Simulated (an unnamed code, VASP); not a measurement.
# Cross-check of GaP between VASP and the unnamed code, part 2 of 2

Wanted: the spread between two codes on one cell, functional and k mesh. The cell is taken from a series of runs on this material, whose earlier steps may have relaxed, scaled, displaced or heated it; both programs get it as it stands.

VASP 6.6.1 and the unnamed code.

So far: Set-up; VASP: zone-centre phonons, LDA.

## Step 3: unnamed code: zone-centre phonons, LDA

Level of this step: the unnamed code beside VASP: Kohn-Sham DFT, plane waves, LDA (unnamed code).

The unnamed code runs on its PAW soft_1 files.

The same cell, functional (in two slightly different forms) and mesh now go to the unnamed code.

File input.yaml:

```yaml
crystal:
  lattice:
    - [3.8051010156, 0.0, 0.0]
    - [-1.9025505078, 3.2953141434, 0.0]
    - [0.0, 0.0, 6.2669419663]
  atoms:
    - { symbol: Ga, position: [0.6666666667, 0.3333333333, 0.4999495087] }
    - { symbol: Ga, position: [0.3333333333, 0.6666666667, -5.04913e-05] }
    - { symbol: P, position: [0.6666666667, 0.3333333333, 0.8740504913] }
    - { symbol: P, position: [0.3333333333, 0.6666666667, 0.3740504913] }
kpoints:
  mp_grid: { grid: [6, 6, 2] }
hamiltonian:
  xc: lda
  pseudopotentials: { kind: paw, paw: { folder: soft_1 }, xc_functional: pbe }
scf:
  occupations: { method: fixed }
output:
  eigenvalues: true
basis:
  ecutwfc: 260.0
phonons:
  method: dfpt
```

Started as:

```
> dft run input.yaml --threads 4 --pin off --max-ram 8192MiB --backend cpu --events-out ev --progress --plain --runs-dir out
```

Numbers of over 12 decimals in the logs are rounded to 6 here.

What it wrote:

```text
Warning: basis.ecutwfc = 260 eV is below the records' recommended 420 eV, and the density's cutoff is lower with it unless basis.ecutrho_ratio is high enough to keep the records' density cutoff: compare with a run at a higher cutoff
Engine: dft, x86_64-unknown-linux-gnu
Pseudopotentials: kind: paw
Pseudopotential: Ga, paw, valence charge 13, recommended cutoff 420 eV (normal), soft_1/Ga.paw
Pseudopotential: P, paw, valence charge 5, recommended cutoff 420 eV (normal), soft_1/P.paw
Functional definition: SPW92
  exchange = slater_x
  correlation = pw_c
Crystal: 4 atoms, lattice volume = 78.581 Å³
Basis set: ecut = 260 eV, 725 PW (Γ), exchange–correlation on 48×48×72 points (8 copies of the dense FFT grid, shifted against one another)
Bands: 22, of which v1, the nominal top of the filled ones, is band 18 counted from 1 (17 counted from 0)
Symmetry: 12 space group operations
k-points: 26 of 72 (irreducible under 2 space group operations, time reversal used)
Non-local potential: Ga, projectors of the file, l = 0: 2, l = 1: 2, l = 2: 3, l = 3: 1
Non-local potential: P, projectors of the file, l = 0: 2, l = 1: 2, l = 2: 1
PAW form: soft (Blöchl's): semilocal exchange-correlation on the pseudo side does not see the compensation charge
PAW frozen core: Ga, regenerated for the run's functional, and the local potential with it (the file was generated under x = pbe(κ = 0.804, μ = 0.219515), c = pbe(β = 0.066725))
PAW frozen core: P, regenerated for the run's functional, and the local potential with it (the file was generated under x = pbe(κ = 0.804, μ = 0.219515), c = pbe(β = 0.066725))
PAW one-centre angular grid: Ga, 590 points (default); XC on 64 Gauss nodes
PAW one-centre angular grid: P, 110 points (default); XC on 64 Gauss nodes
Initial density: superposition of atomic densities (chi_scale 0.1, normalization cell, long waves kept (reshape's long-wave potential 0.00 eV rms))
Initial wavefunctions: pseudopotential atomic-orbital guess
Functional: x = slater, c = lda
SCF iter   1: F=—  HF=-8866.655058 eV  |F-HF|=—  |Δ(HF+E_count)|=         —  Δρ=4.45e-2  dr2=1.32e0  ethr=3.10e-3  ⟨swp⟩=5.0  Hψ=2339  notcnv=0  defer=51
preconditioner: auto → Resta (q_TF=auto, 2.395 Å⁻¹)  ε∞=4.3  [insulator: Δε(μ)=1.580 eV  Ē_g=13.868 eV  n_scr=22 (ndim 8)  ℏωp=25.1 eV  f_vac=0.001  ε∞_Penn≈4.3]
SCF iter   2: F=—  HF=-8866.264533 eV  |F-HF|=—  |Δ(HF+E_count)|=   3.91e-1  Δρ=3.20e-2  dr2=5.14e-1  ethr=3.10e-3  ⟨swp⟩=2.0  Hψ=1301  notcnv=0  defer=51
SCF iter   3: F=—  HF=-8866.185406 eV  |F-HF|=—  |Δ(HF+E_count)|=   7.91e-2  Δρ=6.50e-3  dr2=4.22e-2  ethr=1.43e-3  ⟨swp⟩=3.0  Hψ=1093  notcnv=0  defer=51
SCF iter   4: F=—  HF=-8866.150352 eV  |F-HF|=—  |Δ(HF+E_count)|=   3.51e-2  Δρ=1.81e-3  dr2=3.79e-3  ethr=1.17e-4  ⟨swp⟩=2.0  Hψ=1093  notcnv=0  defer=51
SCF iter   5: F=—  HF=-8866.151237 eV  |F-HF|=—  |Δ(HF+E_count)|=   8.85e-4  Δρ=6.52e-4  dr2=2.89e-4  ethr=1.05e-5  ⟨swp⟩=3.0  Hψ=1093  notcnv=0  defer=51
SCF iter   6: F=—  HF=-8866.151302 eV  |F-HF|=—  |Δ(HF+E_count)|=   6.53e-5  Δρ=1.03e-4  dr2=5.07e-6  ethr=8.02e-7  ⟨swp⟩=2.1  Hψ=1041  notcnv=0  defer=42
SCF iter   7: F=—  HF=-8866.151312 eV  |F-HF|=—  |Δ(HF+E_count)|=   9.98e-6  Δρ=1.84e-5  dr2=2.94e-7  ethr=1.41e-8  ⟨swp⟩=3.0  Hψ=1076  notcnv=0  defer=18
SCF iter   8: F=—  HF=-8866.151312 eV  |F-HF|=—  |Δ(HF+E_count)|=   3.33e-7  Δρ=3.01e-6  dr2=7.07e-9  ethr=8.18e-10  ⟨swp⟩=3.0  Hψ=1098  notcnv=0  defer=9
SCF iter   9: F=-8866.151312 eV  HF=-8866.151312 eV  |F-HF|=1.09e-11  |Δ(HF+E_count)|=   2.57e-9  Δρ=2.74e-7  dr2=5.72e-11  ethr=1.00e-12  ⟨swp⟩=7.8  Hψ=3965  notcnv=0
SCF 1 converged in 9 iterations: F = -8866.151312 eV  dr2 = 5.72e-11
  greatest PAW one-centre occupation: 0.992 electrons in one spin orbital (limit 2), on the Ga atom at site 1 (counted from 0), in its partial waves of l = 2
DFPT response loops at Γ: preconditioner auto → Resta (q_TF=auto, 2.395 Å⁻¹)  ε∞=6.8 (no band partly filled); β = 1.00, the filter's whole step (`scf.mixing.beta` (0.50) is not read by the response loops at its default; to damp them type it under 1.00, their step now; it binds the ground state too); Broyden in place of MSR1
SCF converged after 9 iterations
Free energy (F): -8866.151312 eV
Harris-Foulkes:  -8866.151312 eV  (|F-HF|=1.09e-11)
Internal energy: -8866.151312 eV  (E = F + TS)
E sigma→0 (E₀):  -8866.151312 eV
Fermi energy:    7.274984 eV
--- Per-component energies (eV) ---
  E_band       = -128.812969
  E_kinetic    = 362.407876
  E_local      = -3336.914352  (includes V_loc(G=0)·N_el)
  E_nonlocal   = -92.686964
  E_hartree    = 2030.547643
  E_xc         = -270.726637
  E_vxc        = -235.726988  (∫ρ·V_xc dr)
  E_paw        = -4913.525413  (= ΣΔE_a)
  E_vpaw       = -886.987702  (= ΣTr[D̂ρ^β])
  E_aug_tail   = -0.000026  (compensation charges beyond the density's cutoff)
  E_ewald      = -2648.945106
  E_core_change = 3.691666  (= ΣΔE_core)
  E_smearing   = -0.000000  (= −TS)
  E_closure    = 0.000000  (closes the sum)
  Σ components = -8866.151312   (vs F -8866.151312, Δ=0.00e0)
--- Band table (eV; the first three rows and the last of 26) ---
  k-point 0: bands = [... 14 lower, 5.9768, 7.0875, 7.2750, 7.2750, 8.5651, 9.2184, 10.8371, 10.8371]
  k-point 1: bands = [... 14 lower, 6.5360, 6.5360, 6.5360, 6.5360, 9.3646, 9.3646, 11.6249, 11.6249]
  k-point 2: bands = [... 14 lower, 5.3398, 5.4462, 6.6824, 6.9031, 9.4213, 10.1577, 11.1839, 11.4624]
  k-point 25: bands = [... 14 lower, 3.9715, 3.9715, 5.2353, 5.2353, 9.6472, 9.6472, 11.3690, 11.3690]
--- Phonons (Γ-DFPT): 4 representative perturbations + reference, on 26 of 72 k-points (Σ response iterations 19) ---
  k mesh reduced under 2 symmetry operations, with k and −k counted as one. Each operation leaves every solved perturbation unchanged. A smaller set is not used because it would not reduce the number of displacements times k-points to solve
  ASR residual: 1.267e-4 → 0.000e0 eV/Å²; symmetrization residual: 8.624e-6 eV/Å²
  ASR residual per site (eV/Å²): 1.21e-4 1.21e-4 1.27e-4 1.27e-4
  Γ frequencies (cm⁻¹): 0.00 0.00 0.00 73.58 73.58 229.92 353.32 353.32 362.63 364.76 364.76 373.86
  non-analytic LO–TO correction: not included (Born effective charges unavailable; polar crystals: no LO–TO splitting at Γ)
```

Wall time 18 s (4 threads of Intel Xeon at 2.50GHz (Skylake/Cascade Lake), shared host); peak memory 0.43 GiB.

## Step 4: Differences

Known differences besides the potentials themselves: the two LDA forms differ slightly; fixed occupations in the unnamed code, narrow Gaussian smearing in VASP; the cutoff is 260 eV in the unnamed code and 500 eV in VASP; VASP's log shows a relativistic correction to its local exchange, the unnamed code's none; the unnamed code's log warns that its cutoff lies below the recommended one. Total energies have different zeros and are not compared.

Both answers:

```tsv
quantity	unnamed code	VASP	difference
optical mode 1 to 2 (cm⁻¹)	73.6	73.9	-0.45 %
optical mode 3 (cm⁻¹)	229.9	231.8	-0.82 %
optical mode 4 to 5 (cm⁻¹)	353.3	353.3	-0.01 %
optical mode 6 (cm⁻¹)	362.6	362.0	+0.17 %
optical mode 7 to 8 (cm⁻¹)	364.8	366.3	-0.43 %
optical mode 9 (cm⁻¹)	373.9	376.7	-0.75 %
```

Modes are paired by rising frequency, not by their patterns, so a pair may set unlike modes beside each other; they are those without the splitting of longitudinal modes.

## Step 5: Outcome

```
r.m.s. difference of the optical zone-centre modes, each program's sorted by frequency (zone-centre phonons, LDA) : 1.4 cm⁻¹
difference in optical mode 3 (zone-centre phonons, LDA)                                                           : -0.8 %
```

In words: The r.m.s. difference of the optical zone-centre modes, each program's sorted by frequency is 1.4 cm⁻¹ (zone-centre phonons, LDA). Among the rows given in per cent, the largest difference of the zone-centre phonons, LDA pair is in optical mode 3, -0.8 %. How closely two codes agree says nothing of how well the functional describes the real material.

[Lines on the potential files, build, host, timing and source positions are cut from VASP's logs without a mark.]

[Logs are printed without paths, hosts, clocks, repeated set-up lines and the standing remarks that a program may print on its own settings, such as how far it seeks lower states.]

[Hosts, paths, dates, database ids (printed as entryN), source tags and the programs' standing remarks are cut or masked in the printed files.]

[VASP runs that did not converge can be left out without a line of their own.]
